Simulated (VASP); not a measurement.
# MnPt3: the relaxed cell at several levels

How close do the usual functionals, with and without dispersion, come to the cell of MnPt3? The levels: PBEsol, LDA, PBE, r2SCAN and PBEsol + D3(BJ). The start is a cell from a database of measured crystal structures.

Method: PBEsol, spin-polarised from a ferromagnetic start (one magnetic atom a cell); plane waves and PAW (Mn_pv, Pt), in the first sound run; inputs show where later runs differ, in VASP 6.6.1.

## Step 1: Set-up

Before any relaxation, the start is as follows. Symmetry: Pm-3m, No. 221, cubic system. The conventional cell has a = 3.900 Å, b = 3.900 Å, c = 3.900 Å, α = 90.00°, β = 90.00°, γ = 90.00°. Nearest to Mn lie 12 Pt at 2.76 Å. Nearest to Pt lie 4 Mn at 2.76 Å and 8 Pt at 2.76 Å. Farther neighbours are not listed.

As a file:

```
Mn Pt
1.0
     3.90000    0.00000    0.00000
     0.00000    3.90000    0.00000
     0.00000    0.00000    3.90000
Mn Pt
1 3
Direct
  0.00000 0.00000 0.00000
  0.00000 0.50000 0.50000
  0.50000 0.00000 0.50000
  0.50000 0.50000 0.00000
```

## Step 2: Relaxation with PBEsol

Properties are meant for the cell that this level of theory prefers, so cell and atoms are relaxed first (ISIF = 3) until forces and stress are small; EDIFFG sets the threshold. PBEsol restores the gradient expansion of exchange and is tuned for the cells of solids.

File INCAR:

```
SYSTEM = MnPt3
PREC = Accurate
ENCUT = 520
EDIFF = 1E-06
NELM = 100
ISMEAR = -1
SIGMA = 0.05
LREAL = .FALSE.
ALGO = Normal
GGA = PS
NBANDS = 32
ISPIN = 2
MAGMOM = 4 0 0 0
LASPH = .TRUE.
LMAXMIX = 4
LORBIT = 11
LWAVE = .FALSE.
LCHARG = .FALSE.
KPAR = 2
IBRION = 2
NSW = 60
ISIF = 3
EDIFFG = -0.01
```

File POSCAR:

```
MnPt3
1.0
    3.9000000000      0.0000000000      0.0000000000
    0.0000000000      3.9000000000      0.0000000000
    0.0000000000      0.0000000000      3.9000000000
Mn Pt
1 3
Direct
    0.0000000000      0.0000000000      0.0000000000
    0.0000000000      0.5000000000      0.5000000000
    0.5000000000      0.0000000000      0.5000000000
    0.5000000000      0.5000000000      0.0000000000
```

File KPOINTS:

```
Automatic mesh
0
Gamma
5 5 5
0 0 0
```

Potentials, in the order of the species: Mn_pv and Pt (PBE family, release 64).

The run is started by

```console
$ mpirun -np 2 vasp_std
```

The log of the run:

```text
[banner, memory and clock lines left out]
running    2 mpi-ranks, on    1 nodes
 distrk:  each k-point on    1 cores,    2 groups
 distr:  one band on    1 cores,    1 groups

 POSCAR found type information on POSCAR MnPt
 POSCAR found :  2 types and       4 ions
|                                                                             |
|               ----> ADVICE to this user running VASP <----                  |
|                                                                             |
|     You enforced a specific xc type in the INCAR file but a different       |
|     [... a line on the potential file left out ...]
|     I HOPE YOU KNOW WHAT YOU ARE DOING!                                     |
|                                                                             |

 LDA part: xc-table for (Slater+PW92), standard interpolation
 POSCAR, INCAR and KPOINTS ok, starting setup
 FFT: planning ... GRIDC
 FFT: planning ... GRID_SOFT
 FFT: planning ... GRID
 WAVECAR not read
 entering main loop
       N       E                     dE             d eps       ncg     rms          rms(c)
DAV:   1     0.362218759707E+03    0.36222E+03   -0.21942E+04  1280   0.143E+03
DAV:   2    -0.186158957486E+02   -0.38083E+03   -0.35665E+03  1368   0.379E+02
DAV:   3    -0.343126902313E+02   -0.15697E+02   -0.15220E+02  1472   0.825E+01
DAV:   4    -0.345008182010E+02   -0.18813E+00   -0.18805E+00  1472   0.897E+00
DAV:   5    -0.345043233544E+02   -0.35052E-02   -0.35051E-02  1472   0.129E+00    0.255E+01
DAV:   6    -0.398989659269E+02   -0.53946E+01   -0.50869E+01  1312   0.519E+01    0.408E+01
DAV:   7    -0.318633477812E+02    0.80356E+01   -0.30050E+01  1416   0.670E+01    0.142E+01
DAV:   8    -0.315555156320E+02    0.30783E+00   -0.22851E+00  1424   0.106E+01    0.608E+00
DAV:   9    -0.317618983382E+02   -0.20638E+00   -0.26820E-01  1520   0.430E+00    0.309E+00
DAV:  10    -0.317745859868E+02   -0.12688E-01   -0.26995E-02  1528   0.153E+00    0.157E+00
DAV:  11    -0.317763938289E+02   -0.18078E-02   -0.15413E-02  1520   0.850E-01    0.588E-01
DAV:  12    -0.317765929547E+02   -0.19913E-03   -0.93285E-04  1456   0.221E-01    0.245E-01
DAV:  13    -0.317764204855E+02    0.17247E-03   -0.26493E-04  1512   0.164E-01    0.109E-01
DAV:  14    -0.317763896988E+02    0.30787E-04   -0.84959E-05  1560   0.952E-02    0.288E-02
DAV:  15    -0.317763874904E+02    0.22084E-05   -0.15721E-05  1528   0.262E-02    0.110E-02
DAV:  16    -0.317763874377E+02    0.52638E-07   -0.88213E-07   944   0.705E-03
   1 F= -.31776387E+02 E0= -.31756252E+02  d E =-.317764E+02  mag=     4.1627
 curvature:   0.00 expect dE= 0.000E+00 dE for cont linesearch  0.000E+00
 trial: gam= 0.00000 g(F)=  0.000E+00 g(S)=  0.126E+00 ort = 0.000E+00 (trialstep = 0.100E+01)
 search vector abs. value=  0.126E+00
 bond charge predicted
       N       E                     dE             d eps       ncg     rms          rms(c)
DAV:   1    -0.343127937354E+02   -0.25364E+01   -0.39636E+01  1328   0.564E+01    0.169E+01
DAV:   2    -0.360104024139E+02   -0.16976E+01   -0.28357E+01  1344   0.453E+01    0.287E+01
DAV:   3    -0.318941299035E+02    0.41163E+01   -0.23517E+01  1416   0.533E+01    0.102E+01
DAV:   4    -0.315560930201E+02    0.33804E+00   -0.14951E+00  1392   0.965E+00    0.451E+00
DAV:   5    -0.316806560151E+02   -0.12456E+00   -0.10658E-01  1592   0.276E+00    0.207E+00
DAV:   6    -0.316966288738E+02   -0.15973E-01   -0.19562E-02  1576   0.149E+00    0.938E-01
DAV:   7    -0.316951286518E+02    0.15002E-02   -0.35529E-03  1440   0.433E-01    0.560E-01
DAV:   8    -0.316960485932E+02   -0.91994E-03   -0.11242E-03  1464   0.292E-01    0.139E-01
DAV:   9    -0.316961974754E+02   -0.14888E-03   -0.28972E-04  1496   0.114E-01    0.429E-02
DAV:  10    -0.316962027510E+02   -0.52756E-05   -0.14130E-05  1352   0.294E-02    0.203E-02
DAV:  11    -0.316962041962E+02   -0.14452E-05   -0.90585E-07   960   0.906E-03    0.888E-03
DAV:  12    -0.316962043623E+02   -0.16607E-06   -0.35783E-07   784   0.574E-03
   2 F= -.31696204E+02 E0= -.31678607E+02  d E =0.801831E-01  mag=     4.0199
 trial-energy change:    0.080183  1 .order    0.089000   -0.126314    0.304314
 step:   0.3201(harm=  0.2933)  dis= 0.00000  next Energy=   -31.796891 (dE=-0.205E-01)
 bond charge predicted
       N       E                     dE             d eps       ncg     rms          rms(c)
DAV:   1    -0.330171334315E+02   -0.13209E+01   -0.18848E+01  1320   0.400E+01    0.101E+01
DAV:   2    -0.324373030853E+02    0.57983E+00   -0.60257E+00  1376   0.302E+01    0.143E+01
DAV:   3    -0.319233512767E+02    0.51395E+00   -0.44556E+00  1432   0.174E+01    0.470E+00
DAV:   4    -0.317964693390E+02    0.12688E+00   -0.43006E-01  1376   0.837E+00    0.186E+00
DAV:   5    -0.317994169354E+02   -0.29476E-02   -0.19255E-02  1384   0.171E+00    0.125E+00
DAV:   6    -0.317970329886E+02    0.23839E-02   -0.11099E-02  1552   0.724E-01    0.295E-01
DAV:   7    -0.317972156111E+02   -0.18262E-03   -0.50834E-04  1464   0.176E-01    0.125E-01
DAV:   8    -0.317972966142E+02   -0.81003E-04   -0.22947E-04  1512   0.773E-02    0.394E-02
DAV:   9    -0.317972943985E+02    0.22157E-05   -0.32302E-05  1432   0.440E-02    0.135E-02
DAV:  10    -0.317972957933E+02   -0.13948E-05   -0.15279E-06   952   0.868E-03    0.672E-03
DAV:  11    -0.317972961946E+02   -0.40129E-06   -0.27941E-07   784   0.411E-03
   3 F= -.31797296E+02 E0= -.31778226E+02  d E =-.209088E-01  mag=     4.0890
 curvature:  -0.15 expect dE=-0.474E-05 dE for cont linesearch -0.474E-05
 trial: gam=-0.01575 g(F)=  0.606E-64 g(S)=  0.323E-04 ort = 0.202E-02 (trialstep = 0.864E+00)
 search vector abs. value=  0.838E-08
 reached required accuracy - stopping structural energy minimisation
```

The job ended after 37 s (2 MPI ranks of Intel Xeon 6975P-C (Granite Rapids), shared host; peak memory 0.38 GiB).

Lines that name or quote the potential files are left out of all logs, and their timing lines are given in words.

Parts of OUTCAR (step 2):

```text
ion  position               nearest neighbor table
   1  0.000  0.000  0.000-   2 2.76   3 2.76   4 2.76   2 2.76   3 2.76   2 2.76   4 2.76   2 2.76
                             3 2.76   4 2.76   3 2.76   4 2.76
   2  0.000  0.500  0.500-   1 2.76   3 2.76   4 2.76   1 2.76   4 2.76   1 2.76   3 2.76   1 2.76
                             3 2.76   4 2.76   4 2.76   3 2.76
   3  0.500  0.000  0.500-   1 2.76   2 2.76   4 2.76   1 2.76   4 2.76   2 2.76   4 2.76   4 2.76
                             1 2.76   2 2.76   1 2.76   2 2.76
   4  0.500  0.500  0.000-   1 2.76   2 2.76   3 2.76   2 2.76   3 2.76   1 2.76   3 2.76   3 2.76
                             1 2.76   2 2.76   2 2.76   1 2.76

  LATTYP: Found a simple cubic cell.
 ALAT       =     3.9000000000

 Subroutine GETGRP returns: Found 48 space group operations
 (whereof 48 operations were pure point group operations)

The static configuration has the point symmetry O_h .

 Found     10 irreducible k-points:

   k-points           NKPTS =     10   k-points in BZ     NKDIM =     10   number of bands    NBANDS=     32

   dimension x,y,z NGX =    30 NGY =   30 NGZ =   30
   dimension x,y,z NGXF=    60 NGYF=   60 NGZF=   60

   ENCUT  =  520.0 eV  38.22 Ry    6.18 a.u.   7.25  7.25  7.25*2*pi/ulx,y,z

   NELECT =      43.0000    total number of electrons

 k-points in reciprocal lattice and weights: Automatic mesh
   0.00000000  0.00000000  0.00000000       0.008
   0.20000000  0.00000000  0.00000000       0.048
   0.40000000  0.00000000  0.00000000       0.048
   0.20000000  0.20000000  0.00000000       0.096
   0.40000000  0.20000000  0.00000000       0.192
   0.40000000  0.40000000  0.00000000       0.096
   0.20000000  0.20000000  0.20000000       0.064
   0.40000000  0.20000000  0.20000000       0.192
   0.40000000  0.40000000  0.20000000       0.192
   0.40000000  0.40000000  0.40000000       0.064

 average (electrostatic) potential at core
       1 -63.7119       2 -63.3098       3 -63.3098       4 -63.3098

 E-fermi :  10.5928

 spin component 1
 k-point     1 :       0.0000    0.0000    0.0000
  band No.  band energies     occupation
    ...
     16      10.2676      0.99851
     17      10.2676      0.99851
     18      10.4861      0.89418
     19      10.4861      0.89418
     20      10.4861      0.89418
     21      10.7546      0.03784
     22      11.2267      0.00000
     23      11.2267      0.00000
     24      11.2267      0.00000
     25      12.3379      0.00000
    ...

 k-point     2 :       0.2000    0.0000    0.0000
  band No.  band energies     occupation
    ...
     20      10.2832      0.99796
     21      10.2832      0.99796
     22      10.3584      0.99089
     23      10.3938      0.98167
     24      10.4816      0.90250
     25      11.2279      0.00000
     26      14.4510      0.00000
     27      14.4510      0.00000
     28      18.8941      0.00000
     29      19.1459      0.00000
    ...

 k-point     3 :       0.4000    0.0000    0.0000
  band No.  band energies     occupation
    ...
     20       9.1687      1.00000
     21       9.1687      1.00000
     22       9.4191      1.00000
     23       9.9409      1.00000
     24      10.4755      0.91260
     25      11.2300      0.00000
     26      17.1935      0.00000
     27      17.1935      0.00000
     28      18.4163      0.00000
     29      18.4473      0.00000
    ...

 k-point     4 :       0.2000    0.2000    0.0000
  band No.  band energies     occupation
    ...
     19       9.5505      1.00000
     20       9.8706      1.00000
     21       9.9917      0.99999
     22      10.1898      0.99968
     23      10.2016      0.99960
     24      10.6466      0.25424
     25      12.3309      0.00000
     26      12.8465      0.00000
     27      15.7871      0.00000
     28      17.8220      0.00000
    ...

 k-point     5 :       0.4000    0.2000    0.0000
  band No.  band energies     occupation
    ...
     20       9.1631      1.00000
     21       9.1917      1.00000
     22       9.7537      1.00000
     23      10.1074      0.99994
     24      10.4734      0.91600
     25      10.6908      0.12341
     26      14.5390      0.00000
     27      16.2156      0.00000
     28      18.2405      0.00000
     29      19.7959      0.00000
    ...

 k-point     6 :       0.4000    0.4000    0.0000
  band No.  band energies     occupation
    ...
     19       8.5883      1.00000
     20       8.7174      1.00000
     21       9.1816      1.00000
     22       9.2453      1.00000
     23       9.5287      1.00000
     24      10.7467      0.04403
     25      11.8606      0.00000
     26      12.6783      0.00000
     27      13.9852      0.00000
     28      20.4036      0.00000
    ...

  Total       -0.0298990     -0.0298990     -0.0298990      0.0000000     -0.0000000      0.0000000
  in kB       -0.8252859     -0.8252859     -0.8252859      0.0000000     -0.0000000      0.0000000
  external PRESSURE =      -0.8252859 kB  Pullay stress =       0.0000000 kB

  energy-cutoff  :      520.00
  volume of cell :       58.04
      direct lattice vectors                 reciprocal lattice vectors
     3.871871534 -0.000000000  0.000000000     0.258273032  0.000000000 -0.000000000
    -0.000000000  3.871871534 -0.000000000     0.000000000  0.258273032  0.000000000
     0.000000000 -0.000000000  3.871871534    -0.000000000  0.000000000  0.258273032

 POSITION                                       TOTAL-FORCE (eV/Angst)
 -----------------------------------------------------------------------------------
      0.00000      0.00000      0.00000         0.000000     -0.000000      0.000000
     -0.00000      1.93594      1.93594        -0.000000      0.000000      0.000000
      1.93594     -0.00000      1.93594         0.000000     -0.000000      0.000000
      1.93594      1.93594     -0.00000         0.000000      0.000000      0.000000
 -----------------------------------------------------------------------------------
    total drift:                                0.000000      0.000000     -0.000000

  FREE ENERGIE OF THE ION-ELECTRON SYSTEM (eV)
  ---------------------------------------------------
  free  energy   TOTEN  =       -31.7972961946 eV

  energy  without entropy=      -31.7591564156  energy(sigma->0) =      -31.77822631

 reached required accuracy - stopping structural energy minimisation

 total charge
# of ion       s       p       d       tot
------------------------------------------
    1        0.299   6.261   4.966  11.527
    2        0.678   0.658   8.048   9.383
    3        0.678   0.658   8.048   9.383
    4        0.678   0.658   8.048   9.383
--------------------------------------------------
tot          2.333   8.234  29.110  39.677

 magnetization (x)
# of ion       s       p       d       tot
------------------------------------------
    1        0.014   0.029   3.600   3.644
    2       -0.019  -0.035   0.161   0.106
    3       -0.019  -0.035   0.161   0.106
    4       -0.019  -0.035   0.161   0.106
--------------------------------------------------
tot         -0.044  -0.076   4.083   3.963

[... 6 further parts left out ...]
```

CONTCAR:

```
MnPt3
   1.00000000000000
     3.8718715340112970   -0.0000000000000000    0.0000000000000000
    -0.0000000000000000    3.8718715340112970   -0.0000000000000000
     0.0000000000000000   -0.0000000000000000    3.8718715340112970
  Mn              Pt
     1     3
Direct
     0.0000000000000000    0.0000000000000000    0.0000000000000000
     0.0000000000000000    0.5000000000000000    0.5000000000000000
     0.5000000000000000    0.0000000000000000    0.5000000000000000
     0.5000000000000000    0.5000000000000000    0.0000000000000000
```

The cell holds one magnetic atom, so no antiferromagnetic order fits into it. The k-mesh is coarse for a metal. The PAW data sets were made with PBE, which is usual practice but a small mismatch for other functionals. The run keeps the 48 symmetry operations of its start, so it cannot find a distortion of lower symmetry.

Step by step:

| step | energy less that of the first step (eV) | largest force (eV/Å) | pressure (GPa) | volume (Å³) |
| --- | --- | --- | --- | --- |
| 1 | 0.0000 | 0.0000 | -5.05 | 59.32 |
| 2 | 0.0802 | 0.0000 | 13.02 | 55.40 |
| 3 | -0.0209 | 0.0000 | -0.08 | 58.04 |

| conventional cell, symmetrised | before | after | change |
| --- | --- | --- | --- |
| a (Å) | 3.900 | 3.872 | -0.7 % |
| b (Å) | 3.900 | 3.872 | -0.7 % |
| c (Å) | 3.900 | 3.872 | -0.7 % |
| volume (Å³/atom) | 14.83 | 14.51 | -2.1 % |

Final coordinates:

```
Mn Pt
1.0
     3.87187    0.00000    0.00000
     0.00000    3.87187    0.00000
     0.00000    0.00000    3.87187
Mn Pt
1 3
Direct
  0.00000 0.00000 0.00000
  0.00000 0.50000 0.50000
  0.50000 0.00000 0.50000
  0.50000 0.50000 0.00000
```

Numbers from this step:

* electrons: 43
* bands: 32
* irreducible k-points: 10
* symmetry operations: 48
* free energy (TOTEN): -31.80 eV
* energy at zero smearing: -31.78 eV
* Fermi energy: 10.59 eV
* pressure: -0.08253 GPa
* moment of the cell, from the last line of the log: 4.089 μB
* metallic: yes
* SCF cycles over all ionic steps: 39

Spin moment in the PAW sphere by atom:

| atom | spin moment in the PAW sphere (μB) |
| --- | --- |
| Mn1 | 3.64 |
| Pt2 | 0.11 |
| Pt3 | 0.11 |
| Pt4 | 0.11 |

It ends with forces that vanish by symmetry and a pressure of -0.08 GPa. The volume lies -2.1 % from that of the database's start, which holds the thermal and zero-point expansion of its experiment. The conventional cell has a = 3.872 Å. The largest moment is 3.64 μB.

[end of part 1 of 3]

[Lines on the potential files, build, host, timing and source positions are cut from VASP's logs without a mark.]

[Logs are printed without paths, hosts, clocks, repeated set-up lines and the standing remarks that a program may print on its own settings, such as how far it seeks lower states.]

[Hosts, paths, dates, database ids (printed as entryN), source tags and the programs' standing remarks are cut or masked in the printed files.]

[A measured line is paired with the nearest computed mode of its activity, which favours agreement.]

[In band tables of VASP the shares of atoms and orbitals are scaled to a sum of 1 inside the atoms' spheres.]
